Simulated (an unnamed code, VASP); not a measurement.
**Cross-check of WSO between VASP and the unnamed code**

Wanted: the spread between two codes on one cell, functional and k mesh. The structure shown is the start of the unnamed-code relaxation below; VASP solves that cell, so the two are compared at the walk's first step.

Method: plane waves, with VASP 6.6.1 beside it; PBE, in the unnamed code.

## 1. Starting point

The cell holds 3 atoms: 1 W, 1 S and 1 O. Its edges and angles: a = 2.883 Å, b = 2.883 Å, c = 29.449 Å, α = 90.0°, β = 90.0°, γ = 120.0°. As first built, before any earlier steps moved the atoms or strained the cell (in the runner's words): the S of the upper face replaced by O in a single layer of WS2. Vacuum lies along c. The height across the vacuum is the one that the program set for its solve, not the one typed.

## 2. The unnamed code: relaxation, PBE

The unnamed code runs on its default PAW (the set named soft_2) files.

The two programs are compared at the cell with which this relaxation starts, whose forces are those of its first step.

The input, input.yaml:

```yaml
crystal:
  lattice:
    - [2.88313619, 0.0, 0.0]
    - [-1.44156809, 2.49686918, 0.0]
    - [0.0, 0.0, 19.11892362]
  atoms:
    - { symbol: W, position: [0.66666667, 0.33333333, 0.5] }
    - { symbol: S, position: [0.0, 0.0, 0.42612978] }
    - { symbol: O, position: [0.0, 0.0, 0.57387022] }
  periodic: [true, true, false]
kpoints:
  mp_grid: { grid: [11, 11, 1] }
scf:
  occupations: { method: fermi_dirac, width: 0.05 }
hamiltonian:
  xc: pbe
  pseudopotentials: { kind: paw }
output:
  forces: true
  stress: true
relax:
  f_tol: 0.02
  max_steps: 50
  cell: {}
```

Launch:

```sh
dft run input.yaml --threads 4 --pin off --max-ram 8192MiB --backend cpu --events-out ev --progress --plain --runs-dir out
```

Numbers of over 12 decimals in the logs are rounded to 6 here.

The program printed:

```text
Warning: crystal.periodic: the lattice vector that does not repeat stood 0.000° off the slab's normal, 19.119 Å along it as the deck builds it. The run solves the slab on a vector along the normal, 29.449 Å long, with every atom where it was (on the deck's vector they left 16.29 Å outside them, and the widest stretch free of ions among them is 1.41 Å). A fractional position that the run reports is one of the run's ce [...]
crystal.periodic: the lattice vector that does not repeat stood 0.000° off the slab's normal, 19.119 Å along it as the deck builds it. The run solves the slab on a vector along the normal, 29.449 Å long, with every atom where it was (on the deck's vector they left 16.29 Å outside them, and the widest stretch free of ions among them is 1.41 Å). A fractional position that the run reports is one of the run's cell, which [...]
Engine: dft, x86_64-unknown-linux-gnu
Pseudopotentials: kind: paw
Pseudopotential: W, paw, valence charge 14, recommended cutoff 420 eV (normal), W.paw
Pseudopotential: S, paw, valence charge 6, recommended cutoff 420 eV (normal), S.paw
Pseudopotential: O, paw, valence charge 6, recommended cutoff 420 eV (normal), O.paw
Functional definition: PBE
  parameter kappa = 0.804
  parameter beta = 0.066725
  exchange = pbe_x(kappa = kappa, mu = beta*pi^2/3)
  correlation = pbe_c(beta = beta)
Crystal: 3 atoms, lattice volume = 212.000 Å³
Basis set: ecut = 420 eV, 4143 PW (Γ), exchange–correlation on 40×40×400 points (8 copies of the dense FFT grid, shifted against one another)
Bands: 17, of which v1, the nominal top of the filled ones, is band 13 counted from 1 (12 counted from 0)
Symmetry: 6 space group operations
Space group: P3m1 (ITA 156), of the structure as read, at distance tolerance 6.0e-5 Å
k-points: 16 of 121 (time reversal used)
Non-local potential: W, projectors of the file, l = 0: 3, l = 1: 2, l = 2: 2, l = 3: 1
Non-local potential: S, projectors of the file, l = 0: 2, l = 1: 2, l = 2: 2
Non-local potential: O, projectors of the file, l = 0: 2, l = 1: 2, l = 2: 1
PAW form: soft (Blöchl's): semilocal exchange-correlation on the pseudo side does not see the compensation charge
PAW one-centre angular grid: W, 590 points (default); XC on 64 Gauss nodes
PAW one-centre angular grid: S, 110 points (default); XC on 64 Gauss nodes
PAW one-centre angular grid: O, 110 points (default); XC on 64 Gauss nodes
Initial density: superposition of atomic densities (neutral atoms: chi_scale 0, normalization atom), corrected by the library's trained network
Initial wavefunctions: pseudopotential atomic-orbital guess
Functional: x = pbe(κ = 0.804, μ = 0.219515), c = pbe(β = 0.066725)
SCF iter   1: F=—  HF=-11854.263388 eV  |F-HF|=—  |Δ(HF+E_count)|=         —  Δρ=1.21e-2  dr2=1.42e0  ethr=1.77e-3  ⟨swp⟩=15.5  Hψ=3020  notcnv=0
[...]
Basis set: ecut = 420 eV, 4359 PW (Γ), exchange–correlation on 48×48×400 points (8 copies of the dense FFT grid, shifted against one another)
Initial wavefunctions: pseudopotential atomic-orbital guess (no wavefunctions were taken with the density)
iter 1 solved again at ethr=3.85e-7 eV; its pass at ethr=3.10e-3 eV (dr2=1.00e-4 eV) is discarded
SCF iter   1: F=—  HF=-11855.676282 eV  |F-HF|=—  |Δ(HF+E_count)|=         —  Δρ=3.13e-4  dr2=3.65e-5  ethr=3.85e-7  ⟨swp⟩=6.8  Hψ=4248  notcnv=0
SCF iter   2: F=—  HF=-11855.676834 eV  |F-HF|=—  |Δ(HF+E_count)|=   5.52e-4  Δρ=1.73e-4  dr2=7.01e-5  ethr=1.40e-7  ⟨swp⟩=3.1  Hψ=489  notcnv=0
SCF iter   3: F=—  HF=-11855.676970 eV  |F-HF|=—  |Δ(HF+E_count)|=   1.36e-4  Δρ=1.59e-4  dr2=1.89e-4  ethr=1.40e-7  ⟨swp⟩=3.2  Hψ=517  notcnv=0  recentre
SCF iter   4: F=—  HF=-11855.677044 eV  |F-HF|=—  |Δ(HF+E_count)|=   7.35e-5  Δρ=6.90e-5  dr2=2.90e-5  ethr=1.40e-7  ⟨swp⟩=3.6  Hψ=519  notcnv=0
SCF iter   5: F=—  HF=-11855.677098 eV  |F-HF|=—  |Δ(HF+E_count)|=   5.38e-5  Δρ=2.08e-5  dr2=2.77e-7  ethr=1.12e-7  ⟨swp⟩=2.4  Hψ=359  notcnv=0
SCF iter   6: F=—  HF=-11855.677070 eV  |F-HF|=—  |Δ(HF+E_count)|=   2.79e-5  Δρ=9.34e-6  dr2=1.35e-7  ethr=1.06e-9  ⟨swp⟩=4.2  Hψ=720  notcnv=0
SCF iter   7: F=—  HF=-11855.677070 eV  |F-HF|=—  |Δ(HF+E_count)|=   5.43e-7  Δρ=4.16e-6  dr2=6.31e-8  ethr=5.21e-10  ⟨swp⟩=2.9  Hψ=497  notcnv=0
SCF iter   8: F=—  HF=-11855.677070 eV  |F-HF|=—  |Δ(HF+E_count)|=   1.49e-7  Δρ=2.53e-6  dr2=2.04e-8  ethr=2.43e-10  ⟨swp⟩=1.6  Hψ=348  notcnv=0
SCF iter   9: F=—  HF=-11855.677070 eV  |F-HF|=—  |Δ(HF+E_count)|=   3.82e-8  Δρ=2.32e-7  dr2=1.90e-10  ethr=7.86e-11  ⟨swp⟩=2.7  Hψ=457  notcnv=0
SCF iter  10: F=—  HF=-11855.677070 eV  |F-HF|=—  |Δ(HF+E_count)|=   3.16e-9  Δρ=2.82e-7  dr2=1.83e-10  ethr=1.00e-12  ⟨swp⟩=4.2  Hψ=700  notcnv=0
SCF iter  11: F=-11855.677070 eV  HF=-11855.677070 eV  |F-HF|=1.09e-11  |Δ(HF+E_count)|=  3.09e-11  Δρ=5.62e-8  dr2=5.80e-12  ethr=1.00e-12  ⟨swp⟩=11.0  Hψ=2407  notcnv=0
SCF 6 converged in 11 iterations: F = -11855.677070 eV  dr2 = 5.80e-12
relax step   6: F+E_penalty+E_count = -11855.67707045 eV  Δ(F+E_penalty+E_count) = -1.128e-2 eV  max|allowed force component| = 7.483e-3 eV/Å  Δτ_max = 0.0000 Å  P = +0.215 N/m  Ω = 229.943 Å³  fix = [c, alpha, beta]  reactions: c +0.000 N/m  stress off target by 2.15e-1 N/m on what of the cell is left free  SCF on the basis re-selected at this cell (its energy is not comparable with the rows above)  (11 SCF iters)
[...]
relax step   7: F+E_penalty+E_count = -11855.67702606 eV  Δ(F+E_penalty+E_count) = +4.439e-5 eV  max|allowed force component| = 3.564e-4 eV/Å  Δτ_max = 0.0011 Å  P = +0.013 N/m  Ω = 230.330 Å³  energy of the carried Pulay correction = -1.425e-4 eV  fix = [c, alpha, beta]  reactions: c +0.000 N/m  (6 SCF iters, dr2 threshold 7.01e-8 eV, accepted)
[...]
relax step   8: F+E_penalty+E_count = -11855.67715138 eV  Δ(F+E_penalty+E_count) = -1.253e-4 eV  max|allowed force component| = 3.621e-4 eV/Å  Δτ_max = 0.0000 Å  P = +0.015 N/m  Ω = 230.330 Å³  fix = [c, alpha, beta]  reactions: c +0.000 N/m  stress off target by 1.46e-2 N/m on what of the cell is left free  SCF on the basis re-selected at this cell (its energy is not comparable with the rows above)  (7 SCF iters)
basis re-selected at this cell: Δ(F+E_penalty+E_count) = -1.253e-4 eV, ΔP = +0.001 N/m vs the last step (what re-selecting the basis moved, of the pressure what is left beyond the Pulay correction that the steps carried, after the strain that the cell walked since its last selection, with what the two solves' SCF thresholds leave and, on support functions, any second-order correction that the steps lacked; it is no m [...]
SCF converged after 7 iterations
Free energy (F): -11855.677151 eV
Harris-Foulkes:  -11855.677151 eV  (|F-HF|=1.34e-8)
Internal energy: -11855.677151 eV  (E = F + TS)
E sigma→0 (E₀):  -11855.677151 eV
Fermi energy:    -4.829304 eV
--- Per-component energies (eV) ---
  E_band       = -656.012149
  E_kinetic    = 732.639874
  E_local      = -49149.769465  (includes V_loc(G=0)·N_el)
  E_nonlocal   = 76.054983
  E_hartree    = 24135.355923
  E_xc         = -438.077836
  E_vxc        = -420.693380  (∫ρ·V_xc dr)
  E_paw        = -9320.191085  (= ΣΔE_a)
  E_vpaw       = -164.958415  (= ΣTr[D̂ρ^β])
  E_aug_tail   = 0.002361  (compensation charges beyond the density's cutoff)
  E_ewald      = 22108.308092
  E_smearing   = -0.000000  (= −TS)
  E_closure    = 0.000000  (closes the sum)
  Σ components = -11855.677151   (vs F -11855.677151, Δ=0.00e0)
--- Forces (eV/Å), atoms counted from 1 ---
  atom   1  W     -0.00000000    -0.00000000     0.00026332
  atom   2  S     -0.00000000    -0.00000000     0.00009882
  atom   3  O     -0.00000000    -0.00000000    -0.00036210
  max |Σ_I F_I| component: 4.12e-8 eV/Å
--- 2D stress c σ (N/m, compression-positive) ---
        0.014643      -0.000000       0.000000
       -0.000000       0.014643      -0.000000
        0.000000      -0.000000       0.000000
  P = ½ c Tr σ = 0.0146 N/m
--- Relaxed structure (6 steps of the walk, 6 accepted, 2 SCFs on fresh bases) ---
  F+E_penalty+E_count = -11855.67715138 eV   max|allowed force component| = 3.621e-4 eV/Å   (the final SCF, on the basis selected at the relaxed cell)
  cell:  # Å, volume = 230.3297 Å³
    - [3.005193, -3.008961072239864e-9, 0]
    - [-1.502596, 2.602573, 0]
    - [0, 0, 29.449276]
  atoms:
    - { symbol: W, position: [0.666667, 0.333333, 0.329917] }
    - { symbol: S, position: [-1.161798645955021e-17, -6.216934057219386e-17, 0.274403] }
    - { symbol: O, position: [-1.135729755296966e-17, -6.234739440598292e-17, 0.369503] }
```

The job ended after 14 s (4 threads of Intel Xeon Platinum 8488C (Sapphire Rapids), shared host; peak memory 0.53 GiB).

## 3. VASP: single point, PBE, start cell

The same cell, functional, mesh and smearing now go to VASP, with its own data sets.

Lines of VASP's logs that name or quote its potential files are left out.

The input, INCAR:

```
SYSTEM = WSO
PREC = Accurate
ENCUT = 520
EDIFF = 1E-06
NELM = 120
ISMEAR = -1
SIGMA = 0.05
LREAL = .FALSE.
ALGO = Normal
GGA = PE
NBANDS = 15
LASPH = .TRUE.
LORBIT = 11
LWAVE = .FALSE.
LCHARG = .FALSE.
ISIF = 2
LDIPOL = .TRUE.
IDIPOL = 3
DIPOL = 0.5 0.5 0.325
LVHAR = .TRUE.
GGA_COMPAT = .FALSE.
EFERMI = MIDGAP
NELMDL = -8
KPAR = 2
```

The input, POSCAR:

```
WSO
1.0
    2.8831360000      0.0000000000      0.0000000000
   -1.4415680000      2.4968690000      0.0000000000
    0.0000000000      0.0000000000     29.4492760000
W S O
1 1 1
Direct
    0.6666667334      0.3333334668      0.3246077085
    0.0000000667      0.0000001335      0.2766500270
    0.0000000667      0.0000001335      0.3725653901
```

The input, KPOINTS:

```
Automatic mesh
0
Gamma
11 11 1
0 0 0
```

PAW data sets: W, S and O (PBE family, release 64).

Launch:

```sh
mpirun -np 2 vasp_std
```

The program printed:

```text
[banner, memory and clock lines left out]
running    2 mpi-ranks, on    1 nodes
 distrk:  each k-point on    1 cores,    2 groups
 distr:  one band on    1 cores,    1 groups

 POSCAR found type information on POSCAR W S O
 POSCAR found :  3 types and       3 ions
 LDA part: xc-table for (Slater+PW92), standard interpolation
 POSCAR, INCAR and KPOINTS ok, starting setup
 FFT: planning ... GRIDC
 FFT: planning ... GRID_SOFT
 FFT: planning ... GRID
 WAVECAR not read
 entering main loop
       N       E                     dE             d eps       ncg     rms          rms(c)
DAV:   1     0.163415254480E+03    0.16342E+03   -0.63206E+03   480   0.877E+02
DAV:   2    -0.701577217836E+01   -0.17043E+03   -0.15699E+03   860   0.191E+02
DAV:   3    -0.268993437327E+02   -0.19884E+02   -0.19679E+02   683   0.858E+01
DAV:   4    -0.272107906838E+02   -0.31145E+00   -0.31039E+00   634   0.132E+01
DAV:   5    -0.272167072745E+02   -0.59166E-02   -0.59149E-02   670   0.165E+00
DAV:   6    -0.272168964833E+02   -0.18921E-03   -0.18920E-03   656   0.301E-01
DAV:   7    -0.272169036578E+02   -0.71745E-05   -0.71742E-05   656   0.536E-02
DAV:   8    -0.272169040021E+02   -0.34426E-06   -0.34459E-06   631   0.116E-02    0.380E+01
DAV:   9    -0.251706351355E+02    0.20463E+01   -0.92065E+00   627   0.333E+01    0.171E+01
DAV:  10    -0.259282305383E+02   -0.75760E+00   -0.11284E+01   750   0.310E+01    0.128E+01
DAV:  11    -0.243560737749E+02    0.15722E+01   -0.24521E+00   759   0.193E+01    0.124E+00
DAV:  12    -0.244112101774E+02   -0.55136E-01   -0.89541E-01   648   0.677E+00    0.169E+00
DAV:  13    -0.243985075415E+02    0.12703E-01   -0.37519E-02   655   0.152E+00    0.964E-01
DAV:  14    -0.243899601815E+02    0.85474E-02   -0.16528E-02   648   0.119E+00    0.468E-01
[...]
DAV:  21    -0.243885290521E+02   -0.67125E-04   -0.11480E-05   620   0.151E-02    0.129E-02
DAV:  22    -0.243885484717E+02   -0.19420E-04   -0.99120E-06   606   0.188E-02    0.420E-03
DAV:  23    -0.243885562648E+02   -0.77930E-05   -0.53700E-07   493   0.646E-03    0.271E-03
DAV:  24    -0.243885600326E+02   -0.37678E-05   -0.27033E-07   527   0.388E-03    0.334E-03
DAV:  25    -0.243885675954E+02   -0.75628E-05   -0.38770E-07   465   0.377E-03    0.445E-04
DAV:  26    -0.243885704470E+02   -0.28516E-05   -0.10699E-07   520   0.167E-03    0.102E-03
DAV:  27    -0.243885720659E+02   -0.16189E-05   -0.37047E-08   499   0.828E-04    0.591E-04
DAV:  28    -0.243885728366E+02   -0.77073E-06   -0.13827E-08   450   0.578E-04
   1 F= -.24388573E+02 E0= -.24388573E+02  d E =-.337194E-09
```

OUTCAR, selected parts (step 3):

```text
ion  position               nearest neighbor table
   1  0.667  0.333  0.325-   2 2.18   3 2.18   2 2.18   2 2.18   3 2.18   3 2.18
   2  0.000  0.000  0.277-   1 2.18   1 2.18   1 2.18
   3  0.000  0.000  0.373-   1 2.18   1 2.18   1 2.18

  LATTYP: Found a hexagonal cell.
 ALAT       =     2.8831360000
 C/A-ratio  =    10.2143207951

 Subroutine GETGRP returns: Found  6 space group operations
 (whereof  6 operations were pure point group operations)

The static configuration has the point symmetry C_3v.

 Found     16 irreducible k-points:

   k-points           NKPTS =     16   k-points in BZ     NKDIM =     16   number of bands    NBANDS=     15

   dimension x,y,z NGX =    24 NGY =   24 NGZ =  224
   dimension x,y,z NGXF=    48 NGYF=   48 NGZF=  448

   ENCUT  =  520.0 eV  38.22 Ry    6.18 a.u.   5.36  5.36 54.76*2*pi/ulx,y,z

   NELECT =      18.0000    total number of electrons

 k-points in reciprocal lattice and weights: Automatic mesh
   0.00000000  0.00000000  0.00000000       0.008
   0.09090909  0.00000000  0.00000000       0.050
   0.18181818  0.00000000  0.00000000       0.050
   0.27272727  0.00000000  0.00000000       0.050
   0.36363636  0.00000000  0.00000000       0.050
   0.45454545  0.00000000  0.00000000       0.050
   0.09090909  0.09090909  0.00000000       0.050
   0.18181818  0.09090909  0.00000000       0.099
   0.27272727  0.09090909  0.00000000       0.099
[...]
0.27272727  0.27272727  0.00000000       0.050
   0.36363636  0.27272727  0.00000000       0.050

 dipolmoment           0.000000      0.000000      0.106260 electrons x Angstroem

 average (electrostatic) potential at core
       1 -49.9498       2 -96.3398       3 -79.4150

 E-fermi :  -3.5047

 k-point     1 :       0.0000    0.0000    0.0000
  band No.  band energies     occupation
    ...
      5      -8.0981      2.00000
      6      -6.6897      2.00000
      7      -6.4975      2.00000
      8      -6.4975      2.00000
      9      -4.4627      2.00000
     10      -2.3099      0.00000
     11      -2.3099      0.00000
     12       0.2942      0.00000
     13       0.2942      0.00000
     14       0.5588      0.00000
    ...

 k-point     2 :       0.0909    0.0000    0.0000
  band No.  band energies     occupation
    ...
      5      -7.9200      2.00000
      6      -7.2923      2.00000
      7      -6.7111      2.00000
      8      -6.1334      2.00000
      9      -4.5537      2.00000
     10      -2.4256      0.00000
     11      -2.2410      0.00000
     12      -0.0517      0.00000
     13       0.4468      0.00000
     14       0.8133      0.00000
    ...

 k-point     3 :       0.1818    0.0000    0.0000
  band No.  band energies     occupation
    ...
      5      -7.9909      2.00000
      6      -7.5356      2.00000
      7      -7.1138      2.00000
      8      -6.0992      2.00000
      9      -4.9625      2.00000
     10      -2.4000      0.00000
     11      -2.0587      0.00000
     12      -0.4531      0.00000
     13       0.8129      0.00000
     14       1.3944      0.00000
    ...

  Total        9.1304652      9.1304651      5.8043855      0.0000000      0.0000000      0.0000000
  in kB       69.0030010     69.0029999     43.8663320      0.0000000      0.0000000      0.0000000
  external PRESSURE =      60.6241110 kB  Pullay stress =       0.0000000 kB

  energy-cutoff  :      520.00
  volume of cell :      212.00
      direct lattice vectors                 reciprocal lattice vectors
     2.883136000  0.000000000  0.000000000     0.346844547  0.200250794  0.000000000
    -1.441568000  2.496869000  0.000000000     0.000000000  0.400501588  0.000000000
     0.000000000  0.000000000 29.449276000     0.000000000  0.000000000  0.033956692

 POSITION                                       TOTAL-FORCE (eV/Angst)
 -----------------------------------------------------------------------------------
      1.44157      0.83229      9.55946        -0.000000     -0.000000     11.316102
     -0.00000      0.00000      8.14714         0.000000      0.000000     -7.724161
     -0.00000      0.00000     10.97178         0.000000     -0.000000     -3.591941
 -----------------------------------------------------------------------------------
    total drift:                                0.000000     -0.000564     -0.000287

  FREE ENERGIE OF THE ION-ELECTRON SYSTEM (eV)
  ---------------------------------------------------
  free  energy   TOTEN  =       -24.3885728366 eV

  energy  without entropy=      -24.3885728363  energy(sigma->0) =      -24.38857284

 vacuum level on the upper side and lower side of the slab         3.689         1.019

 total charge
# of ion       s       p       d       tot
------------------------------------------
    1        0.657   0.909   4.587   6.153
    2        1.364   2.546   0.000   3.910
    3        1.594   3.285   0.000   4.879
--------------------------------------------------
tot          3.614   6.740   4.587  14.941

[... 3 further parts left out ...]
```

## 4. Differences

Known differences besides the potentials themselves: the unnamed code cuts the interaction across the vacuum, VASP repeats the sheet with a dipole correction (LDIPOL); the data sets hold 26 valence electrons in the unnamed code (on its default PAW (the set named soft_2) files) and 18 in VASP; the cutoff is 420 eV in the unnamed code and 520 eV in VASP. Total energies have different zeros and are not compared.

Forces (eV/Å; atoms numbered as in POSCAR):

| atom | unnamed code x, y, z | VASP x, y, z |
| --- | --- | --- |
| W1 | 0.000, 0.000, 11.224 | 0.000, 0.000, 11.316 |
| S2 | 0.000, 0.000, -7.579 | 0.000, 0.000, -7.724 |
| O3 | 0.000, 0.000, -3.645 | 0.000, 0.000, -3.592 |

The forces differ by 60 meV/Å r.m.s., which is 1.3 % of the r.m.s. force of 4.721 eV/Å (both taken over all components). Where the cell holds vacuum, a pressure given here is an average over it and none of the material.

## 5. Summary of results

| Quantity | Value |
| --- | --- |
| r.m.s. force difference (single point, PBE, start cell) | 1.3 % of the r.m.s. force |

The r.m.s. force difference is 1.3 % of the r.m.s. force (single point, PBE, start cell), within the 3 % picked in this series as the mark of a large difference. The data sets hold unlike numbers of valence electrons (26 in the unnamed code and 18 in VASP), so part of the differences may come from the potentials. How closely two codes agree says nothing of how well the functional describes the real material.

[Lines on the potential files, build, host, timing and source positions are cut from VASP's logs without a mark.]

[Logs are printed without paths, hosts, clocks, repeated set-up lines and the standing remarks that a program may print on its own settings, such as how far it seeks lower states.]

[Hosts, paths, dates, database ids (printed as entryN), source tags and the programs' standing remarks are cut or masked in the printed files.]

[VASP runs that did not converge can be left out without a line of their own.]
